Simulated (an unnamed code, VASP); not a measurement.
**PtS (Cooperite): VASP beside the unnamed code**

Wanted: the spread between two codes on one cell, functional and k mesh.

Method: plane waves, with VASP 6.6.1 beside it; relaxation of cell and atoms at PBEsol, in the unnamed code.

### Step 1. Set-up

Symmetry: P4_2/mmc, No. 131, tetragonal system. Conventional cell: a = 3.470 Å, b = 3.470 Å, c = 6.100 Å, α = 90.00°, β = 90.00°, γ = 90.00°. Pt has 4 S at 2.31 Å nearest. S has 4 Pt at 2.31 Å nearest. Farther neighbours and most contacts between anions are not listed.

As a file:

```xyz
4
Lattice="3.4700 0.0000 0.0000 0.0000 3.4700 0.0000 0.0000 0.0000 6.1000" Properties=species:S:1:pos:R:3 pbc="T T T"
Pt    1.7350    0.0000    3.0500
Pt    0.0000    1.7350    0.0000
S     0.0000    0.0000    4.5750
S     0.0000    0.0000    1.5250
```

### Step 2. VASP: relaxation of cell and atoms, PBEsol

The relaxed volume is the usual yardstick between codes: its relative difference is about their pressure difference at one cell divided by the bulk modulus.

Lines of VASP's logs that name or quote its potential files are left out.

Input file INCAR:

```
SYSTEM = PtS
PREC = Accurate
ENCUT = 520
EDIFF = 1E-07
NELM = 100
ISMEAR = 0
SIGMA = 0.03
LREAL = .FALSE.
ALGO = Normal
GGA = PS
NBANDS = 22
LASPH = .TRUE.
LORBIT = 11
LWAVE = .FALSE.
LCHARG = .FALSE.
KPAR = 4
IBRION = 2
NSW = 50
ISIF = 3
EDIFFG = -0.005
```

Input file POSCAR:

```
PtS
1.0
    3.4700000000      0.0000000000      0.0000000000
    0.0000000000      3.4700000000      0.0000000000
    0.0000000000      0.0000000000      6.1000000000
Pt S
2 2
Direct
    0.5000000000      0.0000000000      0.5000000000
    0.0000000000      0.5000000000      0.0000000000
    0.0000000000      0.0000000000      0.7500000000
    0.0000000000      0.0000000000      0.2500000000
```

Input file KPOINTS:

```
Automatic mesh
0
Gamma
8 8 6
0 0 0
```

Potentials, in the order of the species: Pt and S (PBE family, release 64).

Launch:

```bash
> mpirun -np 4 vasp_std
```

Numbers of over 12 decimals in the logs are rounded to 6 here.

The program printed:

```text
[banner, memory and clock lines left out]
running    4 mpi-ranks, on    1 nodes
 distrk:  each k-point on    1 cores,    4 groups
 distr:  one band on    1 cores,    1 groups

 POSCAR found type information on POSCAR PtS
 POSCAR found :  2 types and       4 ions
|                                                                             |
|               ----> ADVICE to this user running VASP <----                  |
|                                                                             |
|     You enforced a specific xc type in the INCAR file but a different       |
|     [... a line on the potential file left out ...]
|     I HOPE YOU KNOW WHAT YOU ARE DOING!                                     |
|                                                                             |

 LDA part: xc-table for (Slater+PW92), standard interpolation
 POSCAR, INCAR and KPOINTS ok, starting setup
 FFT: planning ... GRIDC
 FFT: planning ... GRID_SOFT
 FFT: planning ... GRID
 WAVECAR not read
 entering main loop
       N       E                     dE             d eps       ncg     rms          rms(c)
DAV:   1     0.177515724173E+03    0.17752E+03   -0.15436E+04  2640   0.134E+03
DAV:   2    -0.163483912827E+02   -0.19386E+03   -0.18123E+03  3092   0.266E+02
DAV:   3    -0.254755601029E+02   -0.91272E+01   -0.89552E+01  3282   0.573E+01
DAV:   4    -0.256242819312E+02   -0.14872E+00   -0.14860E+00  3026   0.828E+00
DAV:   5    -0.256271962692E+02   -0.29143E-02   -0.29138E-02  3246   0.114E+00    0.211E+01
DAV:   6    -0.246123707066E+02    0.10148E+01   -0.35950E+00  2724   0.155E+01    0.108E+01
DAV:   7    -0.245086431051E+02    0.10373E+00   -0.29335E-01  2868   0.479E+00    0.508E+00
DAV:   8    -0.244828256745E+02    0.25817E-01   -0.51970E-02  3126   0.173E+00    0.576E-01
DAV:   9    -0.244818374960E+02    0.98818E-03   -0.41678E-03  2980   0.479E-01    0.316E-01
DAV:  10    -0.244818848519E+02   -0.47356E-04   -0.96559E-04  3000   0.192E-01    0.602E-02
DAV:  11    -0.244818616355E+02    0.23216E-04   -0.51888E-05  3054   0.435E-02    0.319E-02
DAV:  12    -0.244818563998E+02    0.52357E-05   -0.26281E-05  3012   0.303E-02    0.101E-02
DAV:  13    -0.244818559671E+02    0.43279E-06   -0.10940E-06  3126   0.743E-03    0.308E-03
DAV:  14    -0.244818560519E+02   -0.84799E-07   -0.72779E-08  1944   0.204E-03
   1 F= -.24481856E+02 E0= -.24481856E+02  d E =-.244819E+02
[...]
2 F= -.24480068E+02 E0= -.24480068E+02  d E =0.178765E-02
[...]
3 F= -.24483080E+02 E0= -.24483080E+02  d E =-.122407E-02
[...]
4 F= -.24483306E+02 E0= -.24483306E+02  d E =-.226189E-03
 trial-energy change:   -0.000226  1 .order   -0.000245   -0.000336   -0.000154
 step:   1.6224(harm=  1.6224)  dis= 0.00000  next Energy=   -24.483391 (dE=-0.310E-03)
 bond charge predicted
       N       E                     dE             d eps       ncg     rms          rms(c)
DAV:   1    -0.244837978481E+02   -0.49152E-03   -0.23212E-02  2652   0.995E-01    0.116E-01
DAV:   2    -0.244834541338E+02    0.34371E-03   -0.88125E-04  3018   0.240E-01    0.532E-02
DAV:   3    -0.244833881646E+02    0.65969E-04   -0.62946E-05  2942   0.560E-02    0.268E-02
DAV:   4    -0.244833730136E+02    0.15151E-04   -0.41405E-05  3038   0.387E-02    0.162E-02
DAV:   5    -0.244833721805E+02    0.83311E-06   -0.29542E-06  2910   0.108E-02    0.509E-03
DAV:   6    -0.244833717230E+02    0.45751E-06   -0.56945E-07  3000   0.582E-03    0.142E-03
DAV:   7    -0.244833717131E+02    0.99230E-08   -0.52413E-08  1452   0.151E-03
   5 F= -.24483372E+02 E0= -.24483372E+02  d E =-.291587E-03
 curvature:  -0.86 expect dE=-0.431E-07 dE for cont linesearch -0.103E-08
 trial: gam= 0.00100 g(F)=  0.147E-59 g(S)=  0.503E-07 ort = 0.697E-06 (trialstep = 0.103E+01)
 search vector abs. value=  0.522E-07
 reached required accuracy - stopping structural energy minimisation
```

OUTCAR, selected parts (step 2):

```text
ion  position               nearest neighbor table
   1  0.500  0.000  0.500-   3 2.31   4 2.31   3 2.31   4 2.31
   2  0.000  0.500  0.000-   3 2.31   4 2.31   3 2.31   4 2.31
   3  0.000  0.000  0.750-   1 2.31   2 2.31   2 2.31   1 2.31
   4  0.000  0.000  0.250-   1 2.31   2 2.31   2 2.31   1 2.31

  LATTYP: Found a simple tetragonal cell.
 ALAT       =     3.4700000000
 C/A-ratio  =     1.7579250720

 Subroutine GETGRP returns: Found 16 space group operations
 (whereof  8 operations were pure point group operations)

The static configuration has the point symmetry D_2h.
 The point group associated with its full space group is D_4h.

 Found     60 irreducible k-points:

   k-points           NKPTS =     60   k-points in BZ     NKDIM =     60   number of bands    NBANDS=     22

   dimension x,y,z NGX =    28 NGY =   28 NGZ =   48
   dimension x,y,z NGXF=    56 NGYF=   56 NGZF=   96

   ENCUT  =  520.0 eV  38.22 Ry    6.18 a.u.   6.45  6.45 11.34*2*pi/ulx,y,z

   NELECT =      32.0000    total number of electrons

 k-points in reciprocal lattice and weights: Automatic mesh
   0.00000000  0.00000000  0.00000000       0.003
   0.12500000  0.00000000  0.00000000       0.010
   0.25000000  0.00000000  0.00000000       0.010
   0.37500000  0.00000000  0.00000000       0.010
   0.50000000  0.00000000  0.00000000       0.005
   0.12500000  0.12500000  0.00000000       0.010
   0.25000000  0.12500000  0.00000000       0.021
   0.37500000  0.12500000  0.00000000       0.021
   0.50000000  0.12500000  0.00000000       0.010
[...]
0.50000000  0.37500000  0.50000000       0.010
   0.50000000  0.50000000  0.50000000       0.003

 average (electrostatic) potential at core
       1 -66.7904       2 -66.7904       3 -85.7621       4 -85.7621

 E-fermi :   6.9881

 k-point     1 :       0.0000    0.0000    0.0000
  band No.  band energies     occupation
    ...
     12       4.6209      2.00000
     13       4.6554      2.00000
     14       4.8833      2.00000
     15       4.9757      2.00000
     16       5.3710      2.00000
     17      10.3541      0.00000
     18      10.3541      0.00000
     19      10.5629      0.00000
     20      11.9680      0.00000
     21      13.8060      0.00000
    ...

 k-point     2 :       0.1250    0.0000    0.0000
  band No.  band energies     occupation
    ...
     12       4.6311      2.00000
     13       4.6691      2.00000
     14       5.0886      2.00000
     15       5.2994      2.00000
     16       5.5774      2.00000
     17       9.7541      0.00000
     18      10.2311      0.00000
     19      10.8922      0.00000
     20      12.4887      0.00000
     21      12.6851      0.00000
    ...

 k-point     3 :       0.2500    0.0000    0.0000
  band No.  band energies     occupation
    ...
     12       4.6562      2.00000
     13       4.7860      2.00000
     14       5.3324      2.00000
     15       5.8592      2.00000
     16       5.8726      2.00000
     17       9.2897      0.00000
     18       9.9359      0.00000
     19      10.4966      0.00000
     20      11.5630      0.00000
     21      13.2936      0.00000
    ...

  Total       -0.0006918     -0.0006918     -0.0017917     -0.0000000      0.0000000      0.0000000
  in kB       -0.0151384     -0.0151384     -0.0392065     -0.0000000      0.0000000      0.0000000
  external PRESSURE =      -0.0231611 kB  Pullay stress =       0.0000000 kB

  energy-cutoff  :      520.00
  volume of cell :       73.22
      direct lattice vectors                 reciprocal lattice vectors
     3.473657396 -0.000000000  0.000000000     0.287881010  0.000000000  0.000000000
     0.000000000  3.473657396  0.000000000     0.000000000  0.287881010  0.000000000
     0.000000000  0.000000000  6.067858090     0.000000000  0.000000000  0.164802799

 POSITION                                       TOTAL-FORCE (eV/Angst)
 -----------------------------------------------------------------------------------
      1.73683     -0.00000      3.03393         0.000000      0.000000     -0.000000
      0.00000      1.73683      0.00000         0.000000      0.000000     -0.000000
      0.00000     -0.00000      4.55089         0.000000      0.000000      0.000000
      3.47366     -0.00000      1.51696        -0.000000     -0.000000      0.000000
 -----------------------------------------------------------------------------------
    total drift:                                0.000000      0.000000      0.000000

  FREE ENERGIE OF THE ION-ELECTRON SYSTEM (eV)
  ---------------------------------------------------
  free  energy   TOTEN  =       -24.4833717131 eV

  energy  without entropy=      -24.4833717131  energy(sigma->0) =      -24.48337171

 reached required accuracy - stopping structural energy minimisation

 total charge
# of ion       s       p       d       tot
------------------------------------------
    1        0.713   0.612   8.155   9.480
    2        0.713   0.612   8.155   9.480
    3        1.308   2.334   0.000   3.642
    4        1.308   2.334   0.000   3.642
--------------------------------------------------
tot          4.041   5.893  16.310  26.244

[... 3 further parts left out ...]
```

CONTCAR:

```
PtS
   1.00000000000000
     3.4736573958610411   -0.0000000000000000    0.0000000000000000
     0.0000000000000000    3.4736573958610411    0.0000000000000000
     0.0000000000000000    0.0000000000000000    6.0678580897039591
  Pt              S
     2     2
Direct
     0.5000000000000000    0.0000000000000000    0.5000000000000000
     0.0000000000000000    0.5000000000000000    0.0000000000000000
     0.0000000000000000    0.0000000000000000    0.7500000000000000
     1.0000000000000000    0.0000000000000000    0.2500000000000000
```

### Step 3. The unnamed code: relaxation of cell and atoms, PBEsol

The unnamed code runs on its default PAW (the set named soft_2) files.

The same cell, functional, mesh and smearing now go to the unnamed code, which takes its cutoff from its data sets.

Input file input.yaml:

```yaml
crystal:
  lattice:
    - [3.47, 0.0, 0.0]
    - [0.0, 3.47, 0.0]
    - [0.0, 0.0, 6.1]
  atoms:
    - { symbol: Pt, position: [0.5, 0.0, 0.5] }
    - { symbol: Pt, position: [0.0, 0.5, 0.0] }
    - { symbol: S, position: [0.0, 0.0, 0.75] }
    - { symbol: S, position: [0.0, 0.0, 0.25] }
hamiltonian:
  xc: pbesol
  pseudopotentials: { kind: paw }
kpoints:
  mp_grid: { grid: [8, 8, 6] }
scf:
  occupations: { method: gaussian, width: 0.03 }
relax:
  f_tol: 0.01
  max_steps: 60
  cell: { stress_tol: 0.05 }
output:
  forces: true
  stress: true
```

Launch:

```bash
> dft run input.yaml --threads 4 --pin off --max-ram 9216MiB --backend cpu --events-out ev --progress --plain --runs-dir out
```

The program printed:

```text
Engine: dft, aarch64-unknown-linux-gnu
Pseudopotentials: kind: paw
Pseudopotential: Pt, paw, valence charge 18, recommended cutoff 420 eV (normal), Pt.paw
Pseudopotential: S, paw, valence charge 6, recommended cutoff 420 eV (normal), S.paw
Functional definition: PBEsol
  exchange = pbesol_x
  correlation = pbesol_c
Crystal: 4 atoms, lattice volume = 73.449 Å³
Basis set: ecut = 420 eV, 1417 PW (Γ), exchange–correlation on 48×48×90 points (8 copies of the dense FFT grid, shifted against one another)
Bands: 29, of which v1, the nominal top of the filled ones, is band 24 counted from 1 (23 counted from 0)
Symmetry: 16 space group operations
Space group: P42/mmc (ITA 131), of the structure as read, at distance tolerance 4.2e-5 Å
k-points: 60 of 384
Non-local potential: Pt, projectors of the file, l = 0: 3, l = 1: 2, l = 2: 2, l = 3: 1
Non-local potential: S, projectors of the file, l = 0: 2, l = 1: 2, l = 2: 2
PAW form: soft (Blöchl's): semilocal exchange-correlation on the pseudo side does not see the compensation charge
PAW frozen core: Pt, regenerated for the run's functional, and the local potential with it (the file was generated under x = pbe(κ = 0.804, μ = 0.219515), c = pbe(β = 0.066725))
PAW frozen core: S, regenerated for the run's functional, and the local potential with it (the file was generated under x = pbe(κ = 0.804, μ = 0.219515), c = pbe(β = 0.066725))
PAW one-centre angular grid: Pt, 590 points (default); XC on 64 Gauss nodes
PAW one-centre angular grid: S, 110 points (default); XC on 64 Gauss nodes
Initial density: superposition of atomic densities (neutral atoms: chi_scale 0, normalization atom), corrected by the library's trained network
Initial wavefunctions: pseudopotential atomic-orbital guess
Functional: x = pbesol(κ = 0.804, μ = 0.123457), c = pbesol(β = 0.046)
SCF iter   1: F=—  HF=-26539.272913 eV  |F-HF|=—  |Δ(HF+E_count)|=         —  Δρ=6.17e-3  dr2=3.07e-2  ethr=1.77e-3  ⟨swp⟩=6.0  Hψ=7554  notcnv=0
preconditioner: auto → none  [insulator: Δε(μ)=0.518 eV  Ē_g=8.881 eV  σ=0.030 eV  W_gap=1.00  n_scr=16 (ndim 8)  ℏωp=24.5 eV  f_vac=0.013  D(μ)=0.00/eV (n_scr^D=0)  ε∞_Penn≈8.6]
SCF iter   2: F=—  HF=-26539.265285 eV  |F-HF|=—  |Δ(HF+E_count)|=   7.63e-3  Δρ=2.35e-3  dr2=2.74e-3  ethr=6.39e-5  ⟨swp⟩=2.1  Hψ=3384  notcnv=0  defer=60
SCF iter   3: F=—  HF=-26539.265483 eV  |F-HF|=—  |Δ(HF+E_count)|=   1.98e-4  Δρ=1.32e-3  dr2=1.46e-3  ethr=5.71e-6  ⟨swp⟩=2.1  Hψ=2838  notcnv=0  defer=60
SCF iter   4: F=—  HF=-26539.265270 eV  |F-HF|=—  |Δ(HF+E_count)|=   2.13e-4  Δρ=5.13e-4  dr2=8.81e-5  ethr=3.03e-6  ⟨swp⟩=2.0  Hψ=2283  notcnv=0  defer=60
SCF iter   5: F=—  HF=-26539.265383 eV  |F-HF|=—  |Δ(HF+E_count)|=   1.13e-4  Δρ=3.70e-5  dr2=4.28e-7  ethr=1.84e-7  ⟨swp⟩=2.3  Hψ=2717  notcnv=0  defer=60
SCF iter   6: F=-26539.265384 eV  HF=-26539.265384 eV  |F-HF|=3.05e-8  |Δ(HF+E_count)|=   7.72e-7  Δρ=9.79e-6  dr2=2.00e-8  ethr=2.08e-10  ⟨swp⟩=4.5  Hψ=5951  notcnv=0
SCF 1 converged in 6 iterations: F = -26539.265384 eV  dr2 = 2.00e-8
  greatest PAW one-centre occupation: 1.000 electrons in one spin orbital (limit 2), on the Pt atom at site 1 (counted from 0), in its partial waves of l = 0
relax step   1: F+E_penalty+E_count = -26539.26538411 eV  Δ(F+E_penalty+E_count) = +0.000e0 eV  max|allowed force component| = 5.206e-29 eV/Å  Δτ_max = 0.0000 Å  P = -0.663 GPa  Ω = 73.449 Å³  (6 SCF iters, dr2 threshold 1.00e-7 eV, accepted)
[...]
relax step   2: F+E_penalty+E_count = -26539.26685572 eV  Δ(F+E_penalty+E_count) = -1.472e-3 eV  max|allowed force component| = 5.551e-17 eV/Å  Δτ_max = 0.0000 Å  P = +0.016 GPa  Ω = 73.295 Å³  energy of the carried Pulay correction = +6.613e-5 eV  (6 SCF iters, dr2 threshold 4.00e-7 eV, accepted)
[...]
relax step   3: F+E_penalty+E_count = -26539.26688845 eV  Δ(F+E_penalty+E_count) = -3.272e-5 eV  max|allowed force component| = 9.269e-30 eV/Å  Δτ_max = 0.0000 Å  P = +0.004 GPa  Ω = 73.274 Å³  energy of the carried Pulay correction = +6.758e-5 eV  (6 SCF iters, dr2 threshold 3.57e-8 eV, accepted)
[...]
relax step   4: F+E_penalty+E_count = -26539.26682100 eV  Δ(F+E_penalty+E_count) = +6.745e-5 eV  max|allowed force component| = 9.269e-30 eV/Å  Δτ_max = 0.0000 Å  P = +0.005 GPa  Ω = 73.274 Å³  stress off target by 5.69e-3 GPa  SCF on the basis re-selected at this cell (its energy is not comparable with the rows above)  (8 SCF iters)
basis re-selected at this cell: Δ(F+E_penalty+E_count) = +6.745e-5 eV, ΔP = +0.001 GPa vs the last step (what re-selecting the basis moved, of the pressure what is left beyond the Pulay correction that the steps carried, after the strain that the cell walked since its last selection, with what the two solves' SCF thresholds leave and, on support functions, any second-order correction that the steps lacked; it is no m [...]
SCF converged after 8 iterations
Free energy (F): -26539.266821 eV
Harris-Foulkes:  -26539.266821 eV  (|F-HF|=1.46e-11)
Internal energy: -26539.266821 eV  (E = F + TS)
E sigma→0 (E₀):  -26539.266821 eV
Fermi energy:    12.720494 eV
--- Per-component energies (eV) ---
  E_band       = -580.181822
  E_kinetic    = 1495.663211
  E_local      = -4823.018125  (includes V_loc(G=0)·N_el)
  E_nonlocal   = 461.996431
  E_hartree    = 1830.298997
  E_xc         = -714.152512
  E_vxc        = -781.255033  (∫ρ·V_xc dr)
  E_paw        = -19802.022498  (= ΣΔE_a)
  E_vpaw       = -594.166660  (= ΣTr[D̂ρ^β])
  E_aug_tail   = 0.000361  (compensation charges beyond the density's cutoff)
  E_ewald      = -4988.730546
  E_core_change = 0.697861  (= ΣΔE_core)
  E_smearing   = -0.000000  (= −TS)
  E_closure    = -0.000000  (closes the sum)
  Σ components = -26539.266821   (vs F -26539.266821, Δ=0.00e0)
--- Forces (eV/Å), atoms counted from 1 ---
  atom   1  Pt     0.00000000     0.00000000     0.00000000
  atom   2  Pt     0.00000000     0.00000000     0.00000000
  atom   3  S      0.00000000     0.00000000     0.00000000
  atom   4  S      0.00000000     0.00000000     0.00000000
  max |Σ_I F_I| component: 1.34e-29 eV/Å
--- Stress (GPa, compression-positive) ---
        0.005693       0.000000       0.000000
        0.000000       0.005693       0.000000
        0.000000       0.000000       0.002256
  P = ⅓ Tr σ = 0.0045 GPa (0.045 kbar)
--- Relaxed structure (3 steps of the walk, 3 accepted, 1 SCFs on fresh bases) ---
  F+E_penalty+E_count = -26539.26682100 eV   max|allowed force component| = 9.269e-30 eV/Å   (the final SCF, on the basis selected at the relaxed cell)
  cell:  # Å, volume = 73.2738 Å³
    - [3.475236, 0, 0.0]
    - [0, 3.475236, 0.0]
    - [0.0, 0.0, 6.067087]
  atoms:
    - { symbol: Pt, position: [0.5, 0, 0.5] }
    - { symbol: Pt, position: [0, 0.5, 0.0] }
    - { symbol: S, position: [0, 0, 0.750000] }
    - { symbol: S, position: [0, 0, 0.25] }
```

It took 7.2 s on 4 threads of Arm Neoverse V1, shared host; peak memory 0.43 GiB; 24 s of CPU time.

### Step 4. Side by side

Known differences besides the PAW data sets themselves: both relaxations stop at a tolerance, which leaves soft axes loose, and VASP keeps its plane-wave basis; the data sets hold 48 valence electrons in the unnamed code (default PAW (the set named soft_2) files) and 32 in VASP; the cutoff is 420 eV in the unnamed code and 520 eV in VASP; the unnamed code makes its cores anew for this functional, VASP keeps those of its PBE data sets; the unnamed code adds a Pulay correction to the stress that steers its cell, VASP none. Total energies have different zeros and are not compared.

The two programs side by side:

| quantity | unnamed code | VASP | difference |
| --- | --- | --- | --- |
| volume (Å³) | 73.27 | 73.22 | +0.08 % |
| edge a after relaxation, in the typed setting (Å) | 3.475 | 3.474 | +0.04 % |
| edge c after relaxation, in the typed setting (Å) | 6.067 | 6.068 | -0.01 % |

The walks stopped with 0.00 GPa left in the unnamed code and 0.00 GPa in VASP; each walk ends within a tolerance, so the volume difference is uncertain by about these residues over the bulk modulus, most in soft cells.

### Step 5. Results

| Property | Result |
| --- | --- |
| difference in volume (relaxation of cell and atoms, PBEsol) | 0.078 % |

In words: The difference in volume is 0.078 % (relaxation of cell and atoms, PBEsol), within the 1.2 % picked in this series as the mark of a large difference, as far as the stopping tolerances let one tell. How closely two codes agree says nothing of how well the functional describes the real material.

[Lines on the potential files, build, host, timing and source positions are cut from VASP's logs without a mark.]

[Logs are printed without paths, hosts, clocks, repeated set-up lines and the standing remarks that a program may print on its own settings, such as how far it seeks lower states.]

[Hosts, paths, dates, database ids (printed as entryN), source tags and the programs' standing remarks are cut or masked in the printed files.]
